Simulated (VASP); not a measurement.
# NbRu (P4/mmm) in VASP: further runs, part 2 of 2

VASP 6.6.1. Earlier steps stand in the parts before.

## 3. Single point, r2SCAN (strain -0.040 along x and y, -0.040 along z)

POSCAR

```
NbRu
1.0
    2.8800000000      0.0000000000      0.0000000000
    0.0000000000      2.8800000000      0.0000000000
    0.0000000000      0.0000000000      3.2448000000
Nb Ru
1 1
Direct
    0.0000000000      0.0000000000      0.0000000000
    0.5000000000      0.5000000000      0.5000000000
```

INCAR.step1

```
SYSTEM = NbRu
ALGO = Normal ; EDIFF = 1E-5
ENCUT = 550 ; GGA = PE
GGA_COMPAT = .False. ; ISMEAR = 0
LASPH = .True. ; LCHARG = .False.
LREAL = .False. ; LWAVE = .True.
NBANDS = 20 ; NELM = 120
PREC = Accurate ; SIGMA = 0.15
```

INCAR.step2

```
SYSTEM = NbRu
ALGO = Normal ; EDIFF = 1E-6
ENCUT = 550 ; GGA_COMPAT = .False.
ISIF = 2 ; ISMEAR = 0
ISTART = 1 ; LASPH = .True.
LCHARG = .True. ; LELF = .True.
LMIXTAU = .True. ; LREAL = .False.
LVHAR = .True. ; LWAVE = .False.
METAGGA = R2SCAN ; NBANDS = 20
NELM = 120 ; PREC = Accurate
SIGMA = 0.15
```

KPOINTS

```
k-points
0
Gamma
  16 16 14
  0 0 0
```

Potentials or basis: VASP PAW PBE potentials, release 64 (Nb_sv, Ru_pv).

Launch:

```console
$ cat potpaw_PBE.64/Nb_sv/POTCAR potpaw_PBE.64/Ru_pv/POTCAR > POTCAR
$ cp INCAR.step1 INCAR
$ mpirun -np 1 vasp_std > vasp.out
$ cp INCAR.step2 INCAR
$ mpirun -np 1 vasp_std > vasp.out
```

OUTCAR:

```text
SYSTEM = NbRu
   EDIFF = 1E-6
   ENCUT = 550
   ISIF = 2
   ISMEAR = 0
   ISTART = 1
   LASPH = .True.
   LREAL = .False.
   METAGGA = R2SCAN
   NELM = 120
   PREC = Accurate

 ion  position               nearest neighbor table
   1  0.000  0.000  0.000-   2 2.60   2 2.60   2 2.60   2 2.60   2 2.60   2 2.60   2 2.60   2 2.60

   2  0.500  0.500  0.500-   1 2.60   1 2.60   1 2.60   1 2.60   1 2.60   1 2.60   1 2.60   1 2.60

  LATTYP: Found a simple tetragonal cell.
 ALAT       =     2.8800000000
 C/A-ratio  =     1.1266666667

  Lattice vectors:

 A1 = (   2.8800000000,   0.0000000000,   0.0000000000)
 A2 = (   0.0000000000,   2.8800000000,   0.0000000000)
 A3 = (   0.0000000000,   0.0000000000,   3.2448000000)

Analysis of symmetry for initial positions (statically):
=====================================================================
 Subroutine PRICEL returns:
 Original cell was already a primitive cell.

 Routine SETGRP: Setting up the symmetry group for a
 simple tetragonal supercell.

 Subroutine GETGRP returns: Found 16 space group operations
 (whereof 16 operations were pure point group operations)
 out of a pool of 16 trial point group operations.

The static configuration has the point symmetry D_4h.

Analysis of symmetry for dynamics (positions and initial velocities):
=====================================================================
 Subroutine PRICEL returns:
 Original cell was already a primitive cell.

 Routine SETGRP: Setting up the symmetry group for a
 simple tetragonal supercell.

 Subroutine GETGRP returns: Found 16 space group operations
 (whereof 16 operations were pure point group operations)
 out of a pool of 16 trial point group operations.

The dynamic configuration has the point symmetry D_4h.

[... 111 lines left out ...]
   EMIN   =  10.00;   EMAX   =-10.00  energy-range for DOS
   EFERMI =   0.00;   METHOD = LEGACY
   ISMEAR =     0;   SIGMA  =   0.15  broadening in eV -4-tet -1-fermi 0-gaus
   EFERMI_NEDOS =   21; number of points for ismear=-14 and -15
   IALGO  =     38    algorithm
   IMIX   =      4    mixing-type and parameters
     AMIX     =   0.40;   BMIX     =  1.00
     AMIX_MAG =   1.60;   BMIX_MAG =  1.00
  volume/ion in A,a.u.               =      13.46        90.81
  Fermi-wavevector in a.u.,A,eV,Ry     =   1.638847  3.096972 36.542799  2.685820
  Thomas-Fermi vector in A             =   2.729752
   LORBIT       =      0    0 simple, 1 ext, 2 COOP (PROOUT), +10 PAW based schemes
   METAGGA = R2SCAN    functional components
   LHFCALC =     F    Hartree Fock is set to
   AEXX    =    0.0000 exact exchange contribution
   IVDW    =     0    specifies the selected vdW correction
   LEPSILON=     F    determine dielectric tensor
   LRPA    =     F    only Hartree local field effects (RPA)
 non-spin polarized calculation
 Gauss-broadening in eV      SIGMA  =   0.15
  energy-cutoff  :      550.00
  volume of cell :       26.91
 maximum number of plane-waves:       813
 NGX is ok and might be reduce to    24
   NGX = 11   NGY = 11   NGZ = 13

 number of electron      27.0000003 magnetization

 Free energy of the ion-electron system (eV)
  ---------------------------------------------------
  ext. energy  EPLUGINS =         0.00000000
  ---------------------------------------------------
  free energy    TOTEN  =       -50.03848369 eV

  energy without entropy =      -50.01785835  energy(sigma->0) =      -50.02817102

 E-fermi :  15.1772     XC(G=0): -15.4447

 val. band max:       15.1757010809   @ k =   0.4375   0.1250   0.1429
 cond. band min:      15.1788592743   @ k =   0.5000   0.1875   0.0714
 fundamental gap:      0.0031581933
 Fermi energy:        15.1771638495

 k-point     1 :       0.0000    0.0000    0.0000
  band No.  band energies     occupation
      1     -41.8955      2.00000
      2     -29.3879      2.00000
      3     -29.2081      2.00000
      4     -29.2081      2.00000
      5     -17.1122      2.00000
      6     -16.8235      2.00000
[... 541 lines left out ...]
     19      22.0830      0.00000
     20      24.0804      0.00000

 [... further k-points ...]

------------------------ aborting loop because EDIFF is reached ----------------------------------------

  FORCE on cell =-STRESS in cart. coord.  units (eV):
  Direction    XX          YY          ZZ          XY          YZ          ZX
  --------------------------------------------------------------------------------------
  -------------------------------------------------------------------------------------
  Total        9.5015748      9.5015748      9.1647392      0.0000000      0.0000000     -0.0000000
  in kB      565.6310785    565.6310785    545.5791749      0.0000000      0.0000000     -0.0000000
  external PRESSURE =     558.9471106 kB  Pullay stress =       0.0000000 kB

 VOLUME and BASIS-vectors are now :
 -----------------------------------------------------------------------------
  energy-cutoff  :      550.00
  volume of cell :       26.91
      direct lattice vectors                 reciprocal lattice vectors
     2.880000000  0.000000000  0.000000000     0.347222222  0.000000000  0.000000000
     0.000000000  2.880000000  0.000000000     0.000000000  0.347222222  0.000000000
     0.000000000  0.000000000  3.244800000     0.000000000  0.000000000  0.308185404

 POSITION                                       TOTAL-FORCE (eV/Angst)
 -----------------------------------------------------------------------------------
      0.00000      0.00000      0.00000         0.000000      0.000000      0.000000
      1.44000      1.44000      1.62240         0.000000      0.000000      0.000000
 -----------------------------------------------------------------------------------
    total drift:                                0.000000      0.000000     -0.000000

  FREE ENERGIE OF THE ION-ELECTRON SYSTEM (eV)
  ---------------------------------------------------
  free  energy   TOTEN  =       -50.0384836862 eV

  energy  without entropy=      -50.0178583535  energy(sigma->0) =      -50.02817102
```

OUTCAR.step1:

```text
SYSTEM = NbRu
   EDIFF = 1E-5
   ENCUT = 550
   GGA = PE
   ISMEAR = 0
   LASPH = .True.
   LREAL = .False.
[... 775 lines left out ...]
      0.00000      0.00000      0.00000         0.000000      0.000000      0.000000
      1.44000      1.44000      1.62240         0.000000      0.000000      0.000000
 -----------------------------------------------------------------------------------
    total drift:                                0.000000      0.000000     -0.000000

  FREE ENERGIE OF THE ION-ELECTRON SYSTEM (eV)
  ---------------------------------------------------
  free  energy   TOTEN  =       -19.0671738154 eV

  energy  without entropy=      -19.0451068671  energy(sigma->0) =      -19.05614034
```

OSZICAR.step1:

```text
N       E                     dE             d eps       ncg     rms          rms(c)
DAV:   1     0.315234366275E+03    0.31523E+03   -0.16441E+04 14400   0.152E+03
DAV:   2    -0.808782765605E+01   -0.32332E+03   -0.31584E+03 15372   0.532E+02
DAV:   3    -0.193552135334E+02   -0.11267E+02   -0.10835E+02 21712   0.936E+01
DAV:   4    -0.198931810427E+02   -0.53797E+00   -0.53433E+00 20452   0.154E+01
DAV:   5    -0.199089180327E+02   -0.15737E-01   -0.15727E-01 20956   0.248E+00    0.170E+01
DAV:   6    -0.191584189287E+02    0.75050E+00   -0.13148E+00 21148   0.121E+01    0.643E+00
DAV:   7    -0.190664645687E+02    0.91954E-01   -0.51124E-01 23580   0.695E+00    0.172E+00
DAV:   8    -0.190634340503E+02    0.30305E-02   -0.59290E-02 19048   0.181E+00    0.105E+00
DAV:   9    -0.190674630267E+02   -0.40290E-02   -0.23820E-02 16904   0.163E+00    0.172E-01
DAV:  10    -0.190671678445E+02    0.29518E-03   -0.19997E-03 22020   0.400E-01    0.685E-02
DAV:  11    -0.190671738154E+02   -0.59710E-05   -0.47497E-05 17588   0.748E-02
   1 F= -.19067174E+02 E0= -.19056140E+02  d E =-.220669E-01
```

It took 22 min on 1 thread of Oxide Virtual Turin-like, shared host; peak memory 0.29 GiB.

What came out:

```yaml
Free_energy: -50.0385 eV
Pressure: 55.9 GPa
Band_gap_on_the_k_mesh: zero (an odd number of electrons rules out a gap without spin polarisation)
```

Caveat: the cell differs from its parent crystal (strain -0.040 along x and y, -0.040 along z); the cell stands under pressure; the PAW data sets were made with another functional, which shifts forces and pressure a little.

## 4. Single point, r2SCAN (strain -0.080 along x and y, +0.080 along z)

POSCAR

```
NbRu
1.0
    2.7600000000      0.0000000000      0.0000000000
    0.0000000000      2.7600000000      0.0000000000
    0.0000000000      0.0000000000      3.6504000000
Nb Ru
1 1
Direct
    0.0000000000      0.0000000000      0.0000000000
    0.5000000000      0.5000000000      0.5000000000
```

INCAR.step1

```
ALGO = Normal
EDIFF = 1E-5
ENCUT = 550
GGA = PE
GGA_COMPAT = False
ISMEAR = 0
LASPH = True
LCHARG = False
LREAL = False
LWAVE = True
NBANDS = 20
NELM = 120
PREC = Accurate
SIGMA = 0.15
```

INCAR.step2

```
ALGO = Normal
EDIFF = 1E-6
ENCUT = 550
GGA_COMPAT = False
ISIF = 2
ISMEAR = 0
ISTART = 1
LASPH = True
LCHARG = True
LELF = True
LMIXTAU = True
LREAL = False
LVHAR = True
LWAVE = False
METAGGA = R2SCAN
NBANDS = 20
NELM = 120
PREC = Accurate
SIGMA = 0.15
```

KPOINTS

```
k-points
0
Gamma
  16 16 14
```

Launch:

```console
$ cat potpaw_PBE.64/Nb_sv/POTCAR potpaw_PBE.64/Ru_pv/POTCAR > POTCAR
$ cp INCAR.step1 INCAR
$ mpirun -np 1 vasp_std > vasp.out
$ cp INCAR.step2 INCAR
$ mpirun -np 1 vasp_std > vasp.out
```

It took 22 min on 1 thread of Oxide Virtual Turin-like, shared host; peak memory 0.29 GiB.

Results (log left out):

```
Free energy            : -50.1215 eV
Pressure               : 39.2 GPa
Band gap on the k mesh : zero (an odd number of electrons rules out a gap without spin polarisation)
```

Stress tensor (GPa, compression positive):
```
42.78  0.00  0.00
 0.00 42.78  0.00
 0.00  0.00 32.09
```

Levels at points of the mesh, in eV from the Fermi level:
```tsv
k point	band 10	band 11	band 12	band 13	band 14	band 15	band 16	band 17
(0.00, 0.00, 0.00)	-5.79	-2.00	-2.00	-0.62	0.28	2.39	5.40	5.49
(0.50, 0.00, 0.00)	-3.02	-2.99	-1.78	-1.71	-1.25	-0.47	1.40	3.20
(0.50, 0.50, 0.00)	-5.60	-5.60	2.28	3.03	4.33	4.33	5.23	5.39
(0.00, 0.00, 0.50)	-4.34	-3.05	-0.78	-0.78	-0.61	0.62	1.95	2.21
(0.50, 0.00, 0.50)	-2.46	-2.31	-1.92	-0.14	1.71	2.25	2.57	4.54
(0.50, 0.50, 0.50)	-3.02	-3.02	-2.13	-2.13	-0.35	2.29	3.41	7.01
```

Caveat: the cell differs from its parent crystal (strain -0.080 along x and y, +0.080 along z); the stress differs along the axes, from 32 to 43 GPa; the PAW data sets were made with another functional, which shifts forces and pressure a little.

## 5. The runs side by side

```csv
cell,gap on the mesh (eV),pressure (GPa)
"a = 2.760, b = 2.760, c = 3.515 Å, 2 atoms",none,56.1
"a = 2.880, b = 2.880, c = 3.245 Å, 2 atoms",none,55.9
"a = 2.760, b = 2.760, c = 3.650 Å, 2 atoms",none,39.2
```

Alike in all rows: task single point; level r2SCAN; potentials or basis VASP PAW PBE potentials, release 64 (Nb_sv, Ru_pv); no spin polarisation; k mesh 16 × 16 × 14; cutoff (eV) 550; smearing gaussian 0.15 eV.

Caveats: the PAW data sets were made with another functional, which shifts forces and pressure a little; the stress differs along the axes, from 48 to 60 GPa (at least some runs); the cell stands under pressure (at least some runs); the stress differs along the axes, from 32 to 43 GPa (at least some runs).

Absolute energies hang on the potentials; compare differences alone.
